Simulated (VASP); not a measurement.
# Li2Ca (Fd-3m) in VASP: notebook

Li2Ca is run at these levels: r2SCAN; tasks: single point.

All numbers are computed with VASP 6.6.1; they aren't measurements. Logs are shortened: lines on timing, memory, paths and dates and some standing lists are left out, and cuts for length are marked.

## 1. The cell of the first run

Symmetry: Fd-3m, No. 227, cubic system. The conventional cell has a = 8.797 Å, b = 8.797 Å, c = 8.797 Å, α = 90.00°, β = 90.00°, γ = 90.00°. Within 4.1 Å of Li (site symmetry -3m) lie 6 Li at 3.11 Å and 6 Ca at 3.65 Å. Within 4.8 Å of Ca (site symmetry -43m) lie 12 Li at 3.65 Å and 4 Ca at 3.81 Å.

## 2. Single point, r2SCAN

Input file POSCAR:

```
Li2Ca
1.0
    0.0000000000      4.3982809837      4.3982809837
    4.3982809837      0.0000000000      4.3982809837
    4.3982809837      4.3982809837      0.0000000000
Li Ca
4 2
Direct
    0.6250000000      0.6250000000      0.6250000000
    0.1250000000      0.6250000000      0.6250000000
    0.6250000000      0.6250000000      0.1250000000
    0.6250000000      0.1250000000      0.6250000000
    0.0000000000      0.0000000000      0.0000000000
    0.2500000000      0.2500000000      0.2500000000
```

Input file INCAR.step1:

```
SYSTEM = Li2Ca
ALGO     = Normal         ! electronic algorithm
EDIFF    = 1E-4           ! SCF threshold, eV
ENCUT    = 520            ! plane-wave cutoff, eV
GGA      = PE             ! functional
ISMEAR   = 1              ! smearing method
LASPH    = .TRUE.         ! aspherical terms in the spheres
LCHARG   = .FALSE.        ! write CHGCAR
LREAL    = .FALSE.        ! projectors in reciprocal space
LWAVE    = .TRUE.         ! write WAVECAR
NBANDS   = 25             ! bands
NELM     = 80             ! most SCF steps
PREC     = Accurate       ! precision mode
SIGMA    = 0.1            ! smearing width, eV
```

Input file INCAR.step2:

```
SYSTEM = Li2Ca
ALGO     = Normal         ! electronic algorithm
EDIFF    = 1E-6           ! SCF threshold, eV
ENCUT    = 520            ! plane-wave cutoff, eV
ISIF     = 2              ! what is computed and relaxed
ISMEAR   = 1              ! smearing method
ISTART   = 1            
LASPH    = .TRUE.         ! aspherical terms in the spheres
LCHARG   = .TRUE.         ! write CHGCAR
LELF     = .TRUE.         ! ELF
LMIXTAU  = .TRUE.       
LREAL    = .FALSE.        ! projectors in reciprocal space
LVHAR    = .TRUE.       
LWAVE    = .FALSE.        ! write WAVECAR
METAGGA  = R2SCAN         ! meta-GGA
NBANDS   = 25             ! bands
NELM     = 80             ! most SCF steps
PREC     = Accurate       ! precision mode
SIGMA    = 0.1            ! smearing width, eV
```

Input file KPOINTS:

```
k-points
0
G
  5 5 5
  0 0 0
```

Potentials or basis: VASP PAW PBE potentials, release 64 (Li_sv, Ca_sv).

Run with:

```console
$ cat potpaw_PBE.64/Li_sv/POTCAR potpaw_PBE.64/Ca_sv/POTCAR > POTCAR
$ cp INCAR.step1 INCAR
$ mpirun -np 1 vasp_std > vasp.out
$ cp INCAR.step2 INCAR
$ mpirun -np 1 vasp_std > vasp.out
```

OUTCAR:

```text
SYSTEM = Li2Ca
   EDIFF = 1E-6
   ENCUT = 520
   ISIF = 2
   ISMEAR = 1
   ISTART = 1
   LASPH = .TRUE.
   LREAL = .FALSE.
   METAGGA = R2SCAN
   NELM = 80
   PREC = Accurate

 ion  position               nearest neighbor table
   1  0.625  0.625  0.625-
   2  0.125  0.625  0.625-
   3  0.625  0.625  0.125-
   4  0.625  0.125  0.625-
   5  0.000  0.000  0.000-
   6  0.250  0.250  0.250-

  LATTYP: Found a face centered cubic cell.
 ALAT       =     8.7965619674

  Lattice vectors:

 A1 = (   0.0000000000,   4.3982809837,   4.3982809837)
 A2 = (   4.3982809837,   0.0000000000,   4.3982809837)
 A3 = (   4.3982809837,   4.3982809837,   0.0000000000)

Analysis of symmetry for initial positions (statically):
=====================================================================
 Subroutine PRICEL returns:
 Original cell was already a primitive cell.

 Routine SETGRP: Setting up the symmetry group for a
 face centered cubic supercell.

 Subroutine GETGRP returns: Found 48 space group operations
 (whereof 24 operations were pure point group operations)
 out of a pool of 48 trial point group operations.

The static configuration has the point symmetry T_d .
 The point group associated with its full space group is O_h .

Analysis of symmetry for dynamics (positions and initial velocities):
=====================================================================
 Subroutine PRICEL returns:
 Original cell was already a primitive cell.

 Routine SETGRP: Setting up the symmetry group for a
 face centered cubic supercell.

 Subroutine GETGRP returns: Found 48 space group operations
 (whereof 24 operations were pure point group operations)
 out of a pool of 48 trial point group operations.

The dynamic configuration has the point symmetry T_d .
 The point group associated with its full space group is O_h .

 Subroutine INISYM returns: Found 48 space group operations
 (whereof 24 operations are pure point group operations),
 and found     1 'primitive' translations

----------------------------------------------------------------------------------------

                                     Primitive cell

  volume of cell :     170.1684

  direct lattice vectors                    reciprocal lattice vectors
     0.000000000  4.398280984  4.398280984    -0.113680777  0.113680777  0.113680777
     4.398280984  0.000000000  4.398280984     0.113680777 -0.113680777  0.113680777
     4.398280984  4.398280984  0.000000000     0.113680777  0.113680777 -0.113680777

  length of vectors
     6.220108618  6.220108618  6.220108618     0.196900882  0.196900882  0.196900882

  position of ions in fractional coordinates (direct lattice)
     0.625000000  0.625000000  0.625000000
     0.125000000  0.625000000  0.625000000
     0.625000000  0.625000000  0.125000000
     0.625000000  0.125000000  0.625000000
     0.000000000  0.000000000  0.000000000
     0.250000000  0.250000000  0.250000000

  ion indices of the primitive-cell ions
   primitive index   ion index
                 1           1
                 2           2
                 3           3
                 4           4
                 5           5
                 6           6

----------------------------------------------------------------------------------------

 KPOINTS: k-points

Automatic generation of k-mesh.
 Grid dimensions read from file:
 generate k-points for:    5    5    5

 Generating k-lattice:

  Cartesian coordinates                     Fractional coordinates (reciprocal lattice)
    -0.022736155  0.022736155  0.022736155     0.200000000  0.000000000  0.000000000
     0.022736155 -0.022736155  0.022736155     0.000000000  0.200000000  0.000000000
     0.022736155  0.022736155 -0.022736155     0.000000000  0.000000000  0.200000000

  Length of vectors
     0.039380176  0.039380176  0.039380176

  Shift w.r.t. Gamma in fractional coordinates (k-lattice)
     0.000000000  0.000000000  0.000000000

 Subroutine IBZKPT returns following result:
 ===========================================

 Found     10 irreducible k-points:

 Following reciprocal coordinates:
            Coordinates               Weight
  0.000000  0.000000  0.000000      1.000000
  0.200000  0.000000  0.000000      8.000000
  0.400000  0.000000  0.000000      8.000000
  0.200000  0.200000  0.000000      6.000000
  0.400000  0.200000  0.000000     24.000000
 -0.400000  0.200000  0.000000     24.000000
 -0.200000  0.200000  0.000000     12.000000
  0.400000  0.400000  0.000000      6.000000
 -0.400000  0.400000  0.000000     12.000000
 -0.400000  0.400000  0.200000     24.000000
   k-points           NKPTS =     10   k-points in BZ     NKDIM =     10   number of bands    NBANDS=     25
   number of dos      NEDOS =    301   number of ions     NIONS =      6
   total plane-waves  NPLWV = 110592
   dimension x,y,z NGX =    48 NGY =   48 NGZ =   48
   dimension x,y,z NGXF=    96 NGYF=   96 NGZF=   96
   ions per type =               4   2
   NGX,Y,Z   is equivalent  to a cutoff of  12.83, 12.83, 12.83 a.u.
   NGXF,Y,Z  is equivalent  to a cutoff of  25.66, 25.66, 25.66 a.u.
 SYSTEM =  Li2Ca
   PREC   = accura    normal or accurate (medium, high low for compatibility)
   ISTART =      1    job   : 0-new  1-cont  2-samecut
   ICHARG =      0    charge: 1-file 2-atom 10-const
   ISPIN  =      1    spin polarized calculation?
   LNONCOLLINEAR =      F non collinear calculations
   LSORBIT =      F    spin-orbit coupling
   LASPH  =      T    aspherical Exc in radial PAW
   ENCUT  =  520.0 eV  38.22 Ry    6.18 a.u.  11.57 11.57 11.57*2*pi/ulx,y,z
   NELM   =     80;   NELMIN=  2; NELMDL=  0     # of ELM steps
   EDIFF  = 0.1E-05   stopping-criterion for ELM
   LREAL  =      F    real-space projection
   EDIFFG = 0.1E-04   stopping-criterion for IOM
   NSW    =      0    number of steps for IOM
   IBRION =     -1    ionic relax: 0-MD 1-quasi-New 2-CG
   NFREE  =      0    steps in history (QN), initial steepest desc. (CG)
   ISIF   =      2    stress and relaxation
   ISYM   =      2    0-nonsym 1-usesym 2-fastsym
   POTIM  = 0.5000    time-step for ionic-motion
   TEBEG  =    0.0;   TEEND  =   0.0 temperature during run
   PSTRESS=    0.0 pullay stress
   NELECT =      32.0000    total number of electrons
   NUPDOWN=      -1.0000    fix difference up-down
   EMIN   =  10.00;   EMAX   =-10.00  energy-range for DOS
   EFERMI =   0.00;   METHOD = LEGACY
   ISMEAR =     1;   SIGMA  =   0.10  broadening in eV -4-tet -1-fermi 0-gaus
   EFERMI_NEDOS =   21; number of points for ismear=-14 and -15
   IALGO  =     38    algorithm
   IMIX   =      4    mixing-type and parameters
     AMIX     =   0.40;   BMIX     =  1.00
     AMIX_MAG =   1.60;   BMIX_MAG =  1.00
  volume/ion in A,a.u.               =      28.36       191.39
  Fermi-wavevector in a.u.,A,eV,Ry     =   0.937919  1.772409 11.968929  0.879691
  Thomas-Fermi vector in A             =   2.065078
   LORBIT       =      0    0 simple, 1 ext, 2 COOP (PROOUT), +10 PAW based schemes
   METAGGA = R2SCAN    functional components
   LHFCALC =     F    Hartree Fock is set to
   AEXX    =    0.0000 exact exchange contribution
   IVDW    =     0    specifies the selected vdW correction
   LEPSILON=     F    determine dielectric tensor
   LRPA    =     F    only Hartree local field effects (RPA)
 non-spin polarized calculation
 Methfessel and Paxton  Order N= 1 SIGMA  =   0.10
  energy-cutoff  :      520.00
  volume of cell :      170.17
 maximum number of plane-waves:      4621
 NGX is ok and might be reduce to    48
   NGX = 23   NGY = 23   NGZ = 23

 number of electron      32.0000018 magnetization

 Free energy of the ion-electron system (eV)
  ---------------------------------------------------
  ext. energy  EPLUGINS =         0.00000000
  ---------------------------------------------------
  free energy    TOTEN  =       -23.68763627 eV

  energy without entropy =      -23.67843416  energy(sigma->0) =      -23.68456890

 E-fermi :   1.1988     XC(G=0):  -7.7614

 val. band max:        1.1887032878   @ k =   0.2000   0.2000   0.0000
 cond. band min:       1.2016118892   @ k =  -0.4000   0.2000   0.0000
 fundamental gap:      0.0129086014
 Fermi energy:         1.1987865092

 k-point     1 :       0.0000    0.0000    0.0000
  band No.  band energies     occupation
      1     -46.7765      2.00000
      2     -46.7662      2.00000
      3     -46.7662      2.00000
      4     -46.7662      2.00000
      5     -42.6632      2.00000
      6     -42.6500      2.00000
[... 17 lines left out ...]
     24       5.0930      0.00000
     25       5.0930      0.00000

 k-point     2 :       0.2000    0.0000    0.0000
  band No.  band energies     occupation
      1     -46.7759      2.00000
      2     -46.7669      2.00000
      3     -46.7662      2.00000
      4     -46.7662      2.00000
      5     -42.6623      2.00000
      6     -42.6509      2.00000
[... 17 lines left out ...]
     24       4.9445      0.00000
     25       4.9445      0.00000

 k-point     3 :       0.4000    0.0000    0.0000
  band No.  band energies     occupation
      1     -46.7743      2.00000
      2     -46.7684      2.00000
      3     -46.7661      2.00000
      4     -46.7661      2.00000
      5     -42.6604      2.00000
      6     -42.6529      2.00000
[... 17 lines left out ...]
     24       4.4816      0.00000
     25       5.0338      0.00000

 k-point     4 :       0.2000    0.2000    0.0000
  band No.  band energies     occupation
      1     -46.7756      2.00000
      2     -46.7671      2.00000
      3     -46.7662      2.00000
      4     -46.7662      2.00000
      5     -42.6620      2.00000
      6     -42.6513      2.00000
[... 17 lines left out ...]
     24       4.9034      0.00000
     25       4.9035      0.00000

 k-point     5 :       0.4000    0.2000    0.0000
  band No.  band energies     occupation
      1     -46.7742      2.00000
      2     -46.7686      2.00000
      3     -46.7662      2.00000
      4     -46.7662      2.00000
      5     -42.6602      2.00000
      6     -42.6531      2.00000
[... 17 lines left out ...]
     24       4.5133      0.00000
     25       4.8999      0.00000

 k-point     6 :      -0.4000    0.2000    0.0000
  band No.  band energies     occupation
      1     -46.7734      2.00000
      2     -46.7694      2.00000
      3     -46.7661      2.00000
      4     -46.7661      2.00000
      5     -42.6592      2.00000
      6     -42.6541      2.00000
[... 17 lines left out ...]
     24       4.3201      0.00000
     25       4.8641      0.00000

 k-point     7 :      -0.2000    0.2000    0.0000
  band No.  band energies     occupation
      1     -46.7748      2.00000
      2     -46.7680      2.00000
      3     -46.7662      2.00000
      4     -46.7662      2.00000
      5     -42.6610      2.00000
      6     -42.6523      2.00000
[... 17 lines left out ...]
     24       4.8742      0.00000
     25       4.8784      0.00000

 k-point     8 :       0.4000    0.4000    0.0000
  band No.  band energies     occupation
      1     -46.7730      2.00000
      2     -46.7697      2.00000
      3     -46.7662      2.00000
      4     -46.7662      2.00000
      5     -42.6587      2.00000
      6     -42.6546      2.00000
[... 17 lines left out ...]
     24       4.3790      0.00000
     25       4.3790      0.00000

 k-point     9 :      -0.4000    0.4000    0.0000
  band No.  band energies     occupation
      1     -46.7719      2.00000
      2     -46.7709      2.00000
      3     -46.7661      2.00000
      4     -46.7661      2.00000
      5     -42.6573      2.00000
      6     -42.6560      2.00000
[... 17 lines left out ...]
     24       4.3642      0.00000
     25       4.4747      0.00000

 k-point    10 :      -0.4000    0.4000    0.2000
  band No.  band energies     occupation
      1     -46.7727      2.00000
      2     -46.7701      2.00000
      3     -46.7662      2.00000
      4     -46.7661      2.00000
      5     -42.6583      2.00000
      6     -42.6550      2.00000
[... 17 lines left out ...]
     24       4.4534      0.00000
     25       4.4946      0.00000

------------------------ aborting loop because EDIFF is reached ----------------------------------------

  FORCE on cell =-STRESS in cart. coord.  units (eV):
  Direction    XX          YY          ZZ          XY          YZ          ZX
  --------------------------------------------------------------------------------------
  -------------------------------------------------------------------------------------
  Total       -0.0282099     -0.0282099     -0.0282099     -0.0000000     -0.0000000      0.0000000
  in kB       -0.2656034     -0.2656034     -0.2656034     -0.0000000     -0.0000000      0.0000000
  external PRESSURE =      -0.2656034 kB  Pullay stress =       0.0000000 kB

 VOLUME and BASIS-vectors are now :
 -----------------------------------------------------------------------------
  energy-cutoff  :      520.00
  volume of cell :      170.17
      direct lattice vectors                 reciprocal lattice vectors
     0.000000000  4.398280984  4.398280984    -0.113680777  0.113680777  0.113680777
     4.398280984  0.000000000  4.398280984     0.113680777 -0.113680777  0.113680777
     4.398280984  4.398280984  0.000000000     0.113680777  0.113680777 -0.113680777

 POSITION                                       TOTAL-FORCE (eV/Angst)
 -----------------------------------------------------------------------------------
      5.49785      5.49785      5.49785        -0.000000     -0.000000      0.000000
      5.49785      3.29871      3.29871        -0.000000      0.000000      0.000000
      3.29871      3.29871      5.49785        -0.000000      0.000000      0.000000
      3.29871      5.49785      3.29871        -0.000000     -0.000000      0.000000
      0.00000      0.00000      0.00000         0.000000      0.000000      0.000000
      2.19914      2.19914      2.19914        -0.000000     -0.000000     -0.000000
 -----------------------------------------------------------------------------------
    total drift:                                0.000000      0.000000      0.000000

  FREE ENERGIE OF THE ION-ELECTRON SYSTEM (eV)
  ---------------------------------------------------
  free  energy   TOTEN  =       -23.6876362669 eV

  energy  without entropy=      -23.6784341624  energy(sigma->0) =      -23.68456890
```

Wall time 3.8 min (1 thread of Intel Xeon Platinum 8488C (Sapphire Rapids), shared host); peak memory 0.38 GiB.

What came out:

- Free energy: -23.6876 eV
- Band gap on the k mesh: zero (bands 16 and 17 overlap by 0.56 eV)

Levels at points of the mesh, in eV from the Fermi level:
| k point | band 13 | band 14 | band 15 | band 16 | band 17 | band 18 |
| --- | --- | --- | --- | --- | --- | --- |
| (0.00, 0.00, 0.00) | -4.01 | 0.29 | 0.29 | 0.29 | 0.63 | 0.70 |

Caveat: the cutoff is under 1.25 times the usual one of these potentials, so pressure, stress and relaxed cells hold a basis-set (Pulay) error; the PAW data sets were made with another functional, which shifts forces and pressure a little.

## 3. Single point, r2SCAN

This run uses another cell than the first one, of 28.94 Å³/atom.

POSCAR, as its differences from that of step 2:

```diff
@@ -2,5 +2,5 @@
 1.0
-    0.0000000000      4.3982809837      4.3982809837
-    4.3982809837      0.0000000000      4.3982809837
-    4.3982809837      4.3982809837      0.0000000000
+    0.0000000000      4.4280000000      4.4280000000
+    4.4280000000      0.0000000000      4.4280000000
+    4.4280000000      4.4280000000      0.0000000000
 Li Ca
```

Input file INCAR.step1:

```
PREC     = Accurate       # precision mode
ENCUT    = 520            # plane-wave cutoff, eV
ISMEAR   = 1              # smearing method
SIGMA    = 0.1            # smearing width, eV
LREAL    = F              # projectors in reciprocal space
LASPH    = T              # aspherical terms in the spheres
NELM     = 80             # most SCF steps
NBANDS   = 25             # bands
GGA      = PE             # functional
ALGO     = Normal         # electronic algorithm
EDIFF    = 1E-4           # SCF threshold, eV
LWAVE    = T              # write WAVECAR
LCHARG   = F              # write CHGCAR
```

Input file INCAR.step2:

```
PREC     = Accurate       # precision mode
ENCUT    = 520            # plane-wave cutoff, eV
EDIFF    = 1E-6           # SCF threshold, eV
ISMEAR   = 1              # smearing method
SIGMA    = 0.1            # smearing width, eV
LREAL    = F              # projectors in reciprocal space
LASPH    = T              # aspherical terms in the spheres
NELM     = 80             # most SCF steps
ALGO     = Normal         # electronic algorithm
ISIF     = 2              # what is computed and relaxed
LWAVE    = F              # write WAVECAR
LCHARG   = F              # write CHGCAR
METAGGA  = R2SCAN         # meta-GGA
LMIXTAU  = T            
NBANDS   = 25             # bands
ISTART   = 1
```

Input file KPOINTS:

```
regular mesh
0
Gamma
  5 5 5
```

Potentials or basis: VASP PAW PBE potentials, release 64 (Li_sv, Ca_sv).

Run with:

```console
$ cat potpaw_PBE.64/Li_sv/POTCAR potpaw_PBE.64/Ca_sv/POTCAR > POTCAR
$ cp INCAR.step1 INCAR
$ mpirun -np 1 vasp_std > vasp.out
$ cp INCAR.step2 INCAR
$ mpirun -np 1 vasp_std > vasp.out
```

Run time: 3.8 min. Hardware: 1 thread of Intel Xeon Platinum 8488C (Sapphire Rapids), shared host; peak memory 0.36 GiB.

Results (log left out):

| Property | Result |
| --- | --- |
| Free energy | -23.6900 eV |
| Band gap on the k mesh | zero (bands 16 and 17 overlap by 0.57 eV) |

Levels at points of the mesh, in eV from the Fermi level:
```csv
k point,band 13,band 14,band 15,band 16,band 17,band 18
"(0.00, 0.00, 0.00)",-3.97,0.29,0.29,0.29,0.63,0.72
```

Caveat: the cutoff is under 1.25 times the usual one of these potentials, so pressure, stress and relaxed cells hold a basis-set (Pulay) error; the PAW data sets were made with another functional, which shifts forces and pressure a little.

(Part 1 of 3 ends here.)
